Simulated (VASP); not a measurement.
# Band-edge properties of BeSe, part 6 of 6

Aim: the gap of BeSe, the masses at its band edges and their response to strain. The start is a cell from a database of measured crystal structures.

VASP 6.6.1, plane waves and PAW; the level of theory is named at each step.

So far, least gap on mesh and path (eV): step 3 (bands on a dense mesh, LDA) 2.38; step 5 (bands with spin-orbit coupling, LDA, spin-orbit coupling) 2.23; step 8 (bands on the mesh of the strain series, LDA) 2.38; step 10 (bands of the strained cell, strain hydrostatic -0.5 %, LDA) 2.34; step 12 (bands of the strained cell, strain hydrostatic 0.5 %, LDA) 2.41.

The database entry behind the starting cell differs from later determinations by our own check (about 1.3 % short), so it need not match the best structure at ambient conditions.

### 16. Bands of the strained cell, strain along x 0.5 %

Level of this step: LDA; plane waves and PAW (Be, Se) (VASP).

Contents of INCAR:

```
SYSTEM = BeSe
PREC = Accurate
ENCUT = 400
EDIFF = 1E-06
NELM = 100
ISMEAR = 0
SIGMA = 0.02
LREAL = .FALSE.
ALGO = Normal
GGA = CA
NBANDS = 16
LORBIT = 11
LWAVE = .FALSE.
LCHARG = .FALSE.
KPAR = 4
ISIF = 2
```

Contents of POSCAR:

```
BeSe
1.0
    0.0000000000      2.5350000000      2.5350000000
    2.5476750000      0.0000000000      2.5350000000
    2.5476750000      2.5350000000      0.0000000000
Be Se
1 1
Direct
    0.0000000000      0.0000000000      0.0000000000
    0.2500000000      0.2500000000      0.2500000000
```

Contents of KPOINTS:

```
Automatic mesh
0
Gamma
10 10 10
0 0 0
```

Contents of KPOINTS_OPT:

```
Line mode
16
Line-mode
Reciprocal
  0.00000000   0.00000000   0.00000000 GAMMA
  0.50000000   0.00000000   0.50000000 X

  0.50000000   0.00000000   0.50000000 X
  0.25248137  -0.24751863   0.50000000 Y

  0.25248137  -0.24751863   0.50000000 Y
  0.00000000  -0.37375931   0.37375931 S

  0.00000000  -0.37375931   0.37375931 S
  0.00000000   0.00000000   0.00000000 GAMMA

  0.00000000   0.00000000   0.00000000 GAMMA
  0.00000000   0.50000000   0.50000000 Z

  0.00000000   0.50000000   0.50000000 Z
  0.00000000   0.37375931   0.62624069 S1

  0.00000000   0.37375931   0.62624069 S1
  0.00000000   0.00000000   0.50000000 N

  0.00000000   0.00000000   0.50000000 N
  0.50000000   0.25000000   0.75000000 P

  0.50000000   0.25000000   0.75000000 P
  0.25248137   0.50000000   0.75248137 Y1

  0.25248137   0.50000000   0.75248137 Y1
  0.00000000   0.50000000   0.50000000 Z

  0.50000000   0.00000000   0.50000000 X
  0.50000000   0.25000000   0.75000000 P
```

PAW data sets: Be and Se (LDA family, release 64).

Command:

```sh
mpirun -np 4 vasp_std
```

Output:

```text
[... set-up lines as in an earlier step ...]
 entering main loop
       N       E                     dE             d eps       ncg     rms          rms(c)
DAV:   1     0.151964839314E+02    0.15196E+02   -0.30321E+03  3272   0.345E+02
DAV:   2    -0.938937008777E+01   -0.24586E+02   -0.23674E+02  4488   0.785E+01
DAV:   3    -0.102144391225E+02   -0.82507E+00   -0.82442E+00  3928   0.134E+01
DAV:   4    -0.102166766555E+02   -0.22375E-02   -0.22375E-02  4336   0.796E-01
[...]
DAV:   8    -0.100091510070E+02   -0.22152E-03   -0.34663E-03  3640   0.262E-01    0.272E-02
DAV:   9    -0.100091521431E+02   -0.11362E-05   -0.21540E-05  4608   0.246E-02    0.209E-02
DAV:  10    -0.100091524580E+02   -0.31490E-06   -0.47884E-06  3760   0.751E-03
   1 F= -.10009152E+02 E0= -.10009152E+02  d E =-.655364E-20
 Start KPOINTS_OPT (optional k-point list driver)
k-point batch [1-102\176]
       N       E                     dE             ncg
DAV:   1     0.125396081292E+04   -0.21198E+05     3264
DAV:   2    -0.129434460185E+04   -0.25483E+04     4416
DAV:   3    -0.137977178529E+04   -0.85427E+02     4104
DAV:   4    -0.137999124263E+04   -0.21946E+00     4192
DAV:   5    -0.137999181730E+04   -0.57467E-03     4192
DAV:   6    -0.137999181989E+04   -0.25897E-05     3736
DAV:   7    -0.137999181996E+04   -0.76559E-07     3416
k-point batch [103-176\176]
       N       E                     dE             ncg
DAV:   1     0.848398866834E+04   -0.20308E+05     2368
DAV:   2     0.666956794126E+04   -0.18144E+04     3136
DAV:   3     0.661349434335E+04   -0.56074E+02     3056
DAV:   4     0.661334742307E+04   -0.14692E+00     3080
DAV:   5     0.661334702473E+04   -0.39834E-03     3064
DAV:   6     0.661334702295E+04   -0.17779E-05     2688
DAV:   7     0.661334702288E+04   -0.74312E-07     2496
```

The job ended after 8.8 s (4 MPI ranks of Intel Xeon 6975P-C (Granite Rapids), shared host; peak memory 0.61 GiB).

From OUTCAR (step 16):

```text
  Total        0.0251125      0.1089858      0.1089858      0.0000000      0.0000000      0.0000000
  in kB        1.2287720      5.3327401      5.3327401      0.0000000      0.0000000      0.0000000
  external PRESSURE =       3.9647508 kB  Pullay stress =       0.0000000 kB

 POSITION                                       TOTAL-FORCE (eV/Angst)
 -----------------------------------------------------------------------------------
      0.00000      0.00000      0.00000         0.000000      0.000000      0.000000
      1.27384      1.26750      1.26750        -0.000000     -0.000000     -0.000000
 -----------------------------------------------------------------------------------
    total drift:                               -0.000000     -0.000000     -0.000000

  FREE ENERGIE OF THE ION-ELECTRON SYSTEM (eV)
  ---------------------------------------------------
  free  energy   TOTEN  =       -10.0091524580 eV

  energy  without entropy=      -10.0091524580  energy(sigma->0) =      -10.00915246

[... 2 parts as in an earlier step ...]

[... 1 further part left out ...]
[key lines of the parts left out:]
E-fermi :   3.8262
```

Within 0.02 Å the cell has space group F-43m; at a tight tolerance a small distortion makes it I-4m2.

### 17. Deformation of the gap

This step: gap under strain, LDA; plane waves and PAW (VASP 6.6.1).

The slopes are differences of the gaps above.

No new run; the numbers come from the runs before.

Linear strain along the axis, or along all three; slopes differ where strain splits an edge or moves it to another point. Gap under strain:

```csv
strain,gap at -0.5 % (eV),gap unstrained (eV),gap at +0.5 % (eV),slope under compression (eV per unit strain),slope under tension (eV per unit strain)
hydrostatic,2.341,2.375,2.409,6.8,6.66
along x,2.321,2.375,2.365,10.9,-2.04
```

### 18. Orbitals for bands with HSE06

This step: PBE; plane waves and PAW (Be, Se) (VASP 6.6.1).

The hybrid starts from PBE orbitals, which saves many expensive cycles.

Contents of INCAR:

```
SYSTEM = BeSe
PREC = Accurate
ENCUT = 400
EDIFF = 1E-05
NELM = 100
ISMEAR = 0
SIGMA = 0.02
LREAL = .FALSE.
ALGO = Normal
GGA = PE
NBANDS = 10
LORBIT = 11
LWAVE = .TRUE.
LCHARG = .FALSE.
KPAR = 4
```

Contents of POSCAR:

```
BeSe
1.0
    0.0000000000      2.5350000000      2.5350000000
    2.5350000000      0.0000000000      2.5350000000
    2.5350000000      2.5350000000      0.0000000000
Be Se
1 1
Direct
    0.0000000000      0.0000000000      0.0000000000
    0.2500000000      0.2500000000      0.2500000000
```

Contents of KPOINTS:

```
Automatic mesh
0
Gamma
6 6 6
0 0 0
```

Command:

```sh
mpirun -np 4 vasp_std
```

Output:

```text
[banner, memory and clock lines left out]
running    4 mpi-ranks, on    1 nodes
 distrk:  each k-point on    1 cores,    4 groups
 distr:  one band on    1 cores,    1 groups

 POSCAR found type information on POSCAR BeSe
 POSCAR found :  2 types and       2 ions
|                                                                             |
|               ----> ADVICE to this user running VASP <----                  |
|                                                                             |
|     You enforced a specific xc type in the INCAR file but a different       |
|     [... a line on the potential file left out ...]
|     I HOPE YOU KNOW WHAT YOU ARE DOING!                                     |
|                                                                             |

 LDA part: xc-table for (Slater+PW92), standard interpolation
 POSCAR, INCAR and KPOINTS ok, starting setup
 FFT: planning ... GRIDC
 FFT: planning ... GRID_SOFT
 FFT: planning ... GRID
 WAVECAR not read
 entering main loop
       N       E                     dE             d eps       ncg     rms          rms(c)
DAV:   1     0.160233047160E+02    0.16023E+02   -0.32507E+03   320   0.539E+02
DAV:   2    -0.817129198447E+01   -0.24195E+02   -0.23274E+02   456   0.961E+01
DAV:   3    -0.894445606009E+01   -0.77316E+00   -0.77265E+00   374   0.186E+01
DAV:   4    -0.894698065361E+01   -0.25246E-02   -0.25245E-02   404   0.124E+00
DAV:   5    -0.894698865255E+01   -0.79989E-05   -0.79989E-05   366   0.645E-02    0.410E+00
DAV:   6    -0.883751679601E+01    0.10947E+00   -0.66262E-02   370   0.137E+00    0.252E+00
DAV:   7    -0.879735442670E+01    0.40162E-01   -0.11070E-01   372   0.182E+00    0.264E-01
DAV:   8    -0.879862646198E+01   -0.12720E-02   -0.33708E-03   364   0.379E-01    0.444E-02
DAV:   9    -0.879874695417E+01   -0.12049E-03   -0.14876E-04   410   0.759E-02    0.201E-02
DAV:  10    -0.879875944120E+01   -0.12487E-04   -0.13585E-05   368   0.225E-02    0.137E-02
DAV:  11    -0.879876270887E+01   -0.32677E-05   -0.78931E-06   352   0.174E-02
   1 F= -.87987627E+01 E0= -.87987627E+01  d E =-.277452E-22
 writing wavefunctions
```

The job ended after 2.2 s (4 MPI ranks; peak memory 0.48 GiB).

OUTCAR, selected parts (step 18):

```text
   k-points           NKPTS =     16   k-points in BZ     NKDIM =     16   number of bands    NBANDS=     10

   NELECT =       8.0000    total number of electrons

 E-fermi :   4.1018

 k-point     1 :       0.0000    0.0000    0.0000
  band No.  band energies     occupation
      1     -10.1184      2.00000
      2       3.9704      2.00000
      3       3.9704      2.00000
      4       3.9704      2.00000
      5       8.6487      0.00000
      6       8.9712      0.00000
      7       8.9712      0.00000
      8       8.9712      0.00000
      9      16.2170      0.00000
    ...

  Total        1.0770283      1.0770283      1.0770283     -0.0000000      0.0000000     -0.0000000
  in kB       52.9631519     52.9631519     52.9631519     -0.0000000      0.0000000     -0.0000000
  external PRESSURE =      52.9631519 kB  Pullay stress =       0.0000000 kB

  FREE ENERGIE OF THE ION-ELECTRON SYSTEM (eV)
  ---------------------------------------------------
  free  energy   TOTEN  =        -8.7987627089 eV

  energy  without entropy=       -8.7987627089  energy(sigma->0) =       -8.79876271

[... 7 parts as in an earlier step ...]

[... 10 further parts left out ...]
```

The PAW data sets were made with LDA, a small mismatch for this functional.

A gap read on the k-mesh alone can miss the band edges.

This step gave:

| Property | Result |
| --- | --- |
| electronic steps | 11 |
| bands | 10 |
| irreducible k points | 16 |
| symmetry operations | 24 |
| free energy (TOTEN) | -8.799 eV |
| Fermi energy | 4.102 eV |
| pressure | 5.296 GPa |
| gap on the k-mesh | 2.529 eV |
| least direct gap on the k-mesh | 4.678 eV |

At this level the gap is 2.53 eV on the k-mesh of the self-consistent run, which can miss the band edges.

### 19. Bands with HSE06

This step: HSE06; plane waves and PAW (Be, Se) (VASP 6.6.1).

A quarter of screened exact exchange corrects much of the semilocal gap error; its cost forces a coarser mesh.

Contents of INCAR:

```
SYSTEM = BeSe
PREC = Accurate
ENCUT = 400
EDIFF = 1E-06
NELM = 100
ISMEAR = 0
SIGMA = 0.02
LREAL = .FALSE.
ALGO = Normal
LHFCALC = .TRUE.
AEXX = 0.25
GGA = PE
HFSCREEN = 0.2
LASPH = .TRUE.
NBANDS = 10
PRECFOCK = Fast
LORBIT = 11
LWAVE = .FALSE.
LCHARG = .FALSE.
KPAR = 4
ISIF = 2
```

POSCAR is that of step 18.

KPOINTS is that of step 18.

Contents of KPOINTS_OPT:

```
Line mode
8
Line-mode
Reciprocal
  0.00000000   0.00000000   0.00000000 GAMMA
  0.50000000   0.00000000   0.50000000 X

  0.50000000   0.00000000   0.50000000 X
  0.50000000   0.25000000   0.75000000 W

  0.50000000   0.25000000   0.75000000 W
  0.37500000   0.37500000   0.75000000 K

  0.37500000   0.37500000   0.75000000 K
  0.00000000   0.00000000   0.00000000 GAMMA

  0.00000000   0.00000000   0.00000000 GAMMA
  0.50000000   0.50000000   0.50000000 L

  0.50000000   0.50000000   0.50000000 L
  0.62500000   0.25000000   0.62500000 U

  0.62500000   0.25000000   0.62500000 U
  0.50000000   0.25000000   0.75000000 W

  0.50000000   0.25000000   0.75000000 W
  0.50000000   0.50000000   0.50000000 L

  0.50000000   0.50000000   0.50000000 L
  0.37500000   0.37500000   0.75000000 K

  0.62500000   0.25000000   0.62500000 U
  0.50000000   0.00000000   0.50000000 X
```

The run starts from files that an earlier step left in the folder.

Command:

```sh
mpirun -np 4 vasp_std
```

Output:

```text
[banner, memory and clock lines left out]
running    4 mpi-ranks, on    1 nodes
 distrk:  each k-point on    1 cores,    4 groups
 distr:  one band on    1 cores,    1 groups

 POSCAR found type information on POSCAR BeSe
 POSCAR found :  2 types and       2 ions
 [... a notice as in an earlier step ...]

 LDA part: xc-table for (Slater+PW92), standard interpolation
 found WAVECAR, reading the header
 POSCAR, INCAR and KPOINTS ok, starting setup
 FFT: planning ... GRIDC
 FFT: planning ... GRID_SOFT
 FFT: planning ... GRID
 reading WAVECAR
 the WAVECAR file was read successfully
 initial charge from wavefunction
 entering main loop
       N       E                     dE             d eps       ncg     rms          rms(c)
DAV:   1    -0.100900593717E+02   -0.10090E+02   -0.28966E-01   340   0.379E+00    0.177E+00
DAV:   2    -0.100912419167E+02   -0.11825E-02   -0.27997E-03   358   0.385E-01    0.117E+00
DAV:   3    -0.100906624976E+02    0.57942E-03   -0.37055E-04   354   0.109E-01    0.683E-01
DAV:   4    -0.100904947783E+02    0.16772E-03   -0.14322E-04   340   0.666E-02    0.388E-01
DAV:   5    -0.100904439768E+02    0.50802E-04   -0.31224E-05   370   0.345E-02    0.218E-01
DAV:   6    -0.100904273687E+02    0.16608E-04   -0.69799E-06   376   0.184E-02    0.120E-01
DAV:   7    -0.100904222002E+02    0.51685E-05   -0.21130E-06   352   0.104E-02    0.658E-02
DAV:   8    -0.100904206271E+02    0.15731E-05   -0.70128E-07   192   0.624E-03    0.359E-02
DAV:   9    -0.100904202262E+02    0.40096E-06   -0.27237E-07   182   0.411E-03
   1 F= -.10090420E+02 E0= -.10090420E+02  d E =-.292154E-27
 Start KPOINTS_OPT (optional k-point list driver)
k-point batch [1-16\80]
       N       E                     dE             ncg
DAV:   1     0.139477832432E+03   -0.33223E+04      320
DAV:   2    -0.291329368760E+03   -0.43081E+03      410
DAV:   3    -0.316134047927E+03   -0.24805E+02      476
DAV:   4    -0.316340201083E+03   -0.20615E+00      414
DAV:   5    -0.316341148892E+03   -0.94781E-03      408
DAV:   6    -0.316341151872E+03   -0.29800E-05      408
DAV:   7    -0.316341151889E+03   -0.16766E-07      376
[...]
k-point batch [65-80\80]
       N       E                     dE             ncg
DAV:   1     0.291078990527E+02   -0.46627E+04      328
DAV:   2    -0.347356198271E+03   -0.37646E+03      400
DAV:   3    -0.366952208511E+03   -0.19596E+02      432
DAV:   4    -0.367126927494E+03   -0.17472E+00      434
DAV:   5    -0.367127634629E+03   -0.70714E-03      426
DAV:   6    -0.367127636177E+03   -0.15481E-05      436
DAV:   7    -0.367127636183E+03   -0.52717E-08      400
```

It took 2.6 min on 4 MPI ranks; peak memory 0.98 GiB.

Parts of OUTCAR (step 19):

```text
   k-points           NKPTS =     16   k-points in BZ     NKDIM =    216   number of bands    NBANDS=     10

   NELECT =       8.0000    total number of electrons

  exchange ACFDT corr.  =         0.00000000  see jH, gK, PRB 81, 115126

 E-fermi :   3.5060

 k-point     1 :       0.0000    0.0000    0.0000
  band No.  band energies     occupation
      1     -12.0609      2.00000
      2       3.3581      2.00000
      3       3.3581      2.00000
      4       3.3581      2.00000
      5       9.1687      0.00000
      6       9.4572      0.00000
      7       9.4572      0.00000
      8       9.4572      0.00000
      9      16.9351      0.00000
    ...

  Total        0.7167907      0.7167907      0.7167907      0.0000000     -0.0000000      0.0000000
  in kB       35.2483721     35.2483721     35.2483721      0.0000000     -0.0000000      0.0000000
  external PRESSURE =      35.2483721 kB  Pullay stress =       0.0000000 kB

 POSITION                                       TOTAL-FORCE (eV/Angst)
 -----------------------------------------------------------------------------------
      0.00000      0.00000      0.00000        -0.000000      0.000000      0.000000
      1.26750      1.26750      1.26750         0.000000     -0.000000     -0.000000
 -----------------------------------------------------------------------------------
    total drift:                               -0.000000     -0.000000     -0.000000

  FREE ENERGIE OF THE ION-ELECTRON SYSTEM (eV)
  ---------------------------------------------------
  free  energy   TOTEN  =       -10.0904202262 eV

  energy  without entropy=      -10.0904202262  energy(sigma->0) =      -10.09042023

[... 7 parts as in an earlier step ...]

[... 9 further parts left out ...]
```

This step gave:

* electronic steps: 9
* free energy (TOTEN): -10.09 eV
* Fermi energy: 3.506 eV
* pressure: 3.525 GPa
* least gap on mesh and path: 3.402 eV
* least direct gap on mesh and path: 5.811 eV

Electronic bands along the path, in eV, zero at the valence-band top; v1 is the highest filled band, c1 the lowest empty one:

```csv
point,v3,v2,v1,c1,c2,c3,c4
Γ,0.00,0.00,0.00,5.81,6.10,6.10,6.10
0.57 of the way,-3.84,-2.17,-2.17,4.44,6.43,10.19,10.19
X,-5.84,-3.04,-3.04,3.40,5.11,13.68,13.68
0.43 of the way,-5.64,-3.47,-3.35,4.39,5.97,12.17,12.61
W,-5.06,-4.37,-3.76,7.18,8.51,8.57,9.53
0.43 of the way,-5.21,-4.47,-3.25,5.92,8.16,9.67,10.54
K,-5.34,-4.60,-2.54,4.64,8.01,11.35,11.84
0.43 of the way,-4.60,-2.98,-0.95,6.49,7.80,8.19,9.40
Γ,0.00,0.00,0.00,5.81,6.10,6.10,6.10
0.43 of the way,-3.16,-0.57,-0.57,5.72,6.95,6.95,9.28
L,-6.56,-1.23,-1.23,5.53,7.08,7.08,11.35
0.57 of the way,-6.00,-3.34,-1.91,5.50,8.65,9.00,10.74
U,-5.34,-4.60,-2.54,4.64,8.01,11.35,11.84
0.43 of the way,-5.26,-4.52,-2.98,5.41,8.10,10.17,11.00
W,-5.06,-4.37,-3.76,7.18,8.51,8.57,9.53
0.43 of the way,-5.82,-3.59,-2.38,6.60,7.08,10.39,11.06
L,-6.56,-1.23,-1.23,5.53,7.08,7.08,11.35
0.43 of the way,-6.24,-2.62,-1.66,5.84,7.69,8.22,11.45
K,-5.34,-4.60,-2.54,4.64,8.01,11.35,11.84
jump to U,-5.34,-4.60,-2.54,4.64,8.01,11.35,11.84
0.43 of the way,-5.66,-3.79,-2.87,4.04,6.05,12.70,12.90
X,-5.84,-3.04,-3.04,3.40,5.11,13.68,13.68
```

Of the projections kept (Be, Se), the largest for each band there; the rest of the weight can lie on other orbitals:

```csv
point,v3,v2,v1,c1,c2,c3,c4
Γ,Se 0.89,Se 0.89,Se 0.89,Se 0.63,Be 0.71,Be 0.71,Be 0.71
X,Se 0.65,Se 0.74,Se 0.74,Se 0.51,Be 0.59,Be 0.59,Be 0.59
W,Se 0.61,Se 0.79,Se 0.71,Se 0.94,Be 0.60,Be 0.69,Se 0.56
K,Se 0.63,Se 0.74,Se 0.76,Be 0.51,Se 0.55,Be 0.54,Be 0.62
Γ,Se 0.89,Se 0.89,Se 0.89,Se 0.63,Be 0.71,Be 0.71,Be 0.71
L,Se 0.65,Se 0.80,Se 0.80,Be 0.56,Be 0.57,Be 0.57,Se 0.54
```

The electronic bands as a text plot (rows in eV, shown from -6.6 to 6.1 only):

```
    5.8 |++    +   +   +   +    ++++++++  +++          + ++    +
    5.3 |  +    +++ +     +             ++   +  +       +  ++   +
    4.8 |   +           ++                    ++             +
    4.3 |    ++    +                                          +
    3.7 |      ++ +                                            +
    3.2 |        +                                              +
    2.7 |
    2.1 |
    1.6 |
    1.1 |
    0.6 |
    0.0 |*                     *****
   -0.5 | *                   * ** ***
   -1.0 |  *                ** *      ****              *
   -1.5 |  **              *        *     ***         ** **
   -2.1 |    **           *   **           * *       **    **
   -2.6 |   *  *        **                  * **          *  **
   -3.1 |       ****   *    **       *          *   **     *   **
   -3.7 |    **    ****    *  *                  ***           *
   -4.2 |            **                      *   ****       * *
   -4.7 |      *       **** **        *       ***            *
   -5.2 |           ********                  *******        **
   -5.8 |       ****                   *     *             **  **
   -6.3 |                               *****        ******
         Γ       X    W  K        Γ      L     U  W     L   K|U X
```

At this level the gap is 3.40 eV. At 3.5 GPa the cell is away from the equilibrium volume of this level: left free, it would expand.

### 20. Results

| Quantity | Value |
| --- | --- |
| gap, LDA | 2.38 eV |
| gap with spin-orbit coupling | 2.23 eV |
| gap, HSE06 without spin-orbit coupling | 3.40 eV |
| electron masses, over edge bands and x, y, z, with spin-orbit coupling | 0.26 to 0.83 electron masses |
| hole masses, over edge bands and x, y, z, with spin-orbit coupling | 0.27 to 0.42 electron masses |
| mean electronic dielectric constant | 6.13 |

In words: In this F-43m structure, which need not be the stable phase, the LDA gap is 2.38 eV and indirect; the smallest direct gap is 4.52 eV. Spin-orbit coupling changes the gap by -0.15 eV. HSE06, on a coarser mesh, gives 3.40 eV, 1.03 eV more. The two step lengths give masses within 1 % of each other, so the edges are near parabolic along x, y and z; other directions were not tested. The strain series leaves spin-orbit coupling out, which changes how the degenerate top splits under uniaxial strain, so those slopes would differ with it. Stretching all axes by 0.5 % moves the gap by +33 meV. Where a small direct gap sets a mass, a semilocal functional that makes the gap too small makes the mass too light; phonons, excitons and temperature are left out.

[Lines on the potential files, build, host, timing and source positions are cut from VASP's logs without a mark.]

[Logs are printed without paths, hosts, clocks, repeated set-up lines and the standing remarks that a program may print on its own settings, such as how far it seeks lower states.]

[Hosts, paths, dates, database ids (printed as entryN), source tags and the programs' standing remarks are cut or masked in the printed files.]

[In band tables of VASP the shares of atoms and orbitals are scaled to a sum of 1 inside the atoms' spheres.]
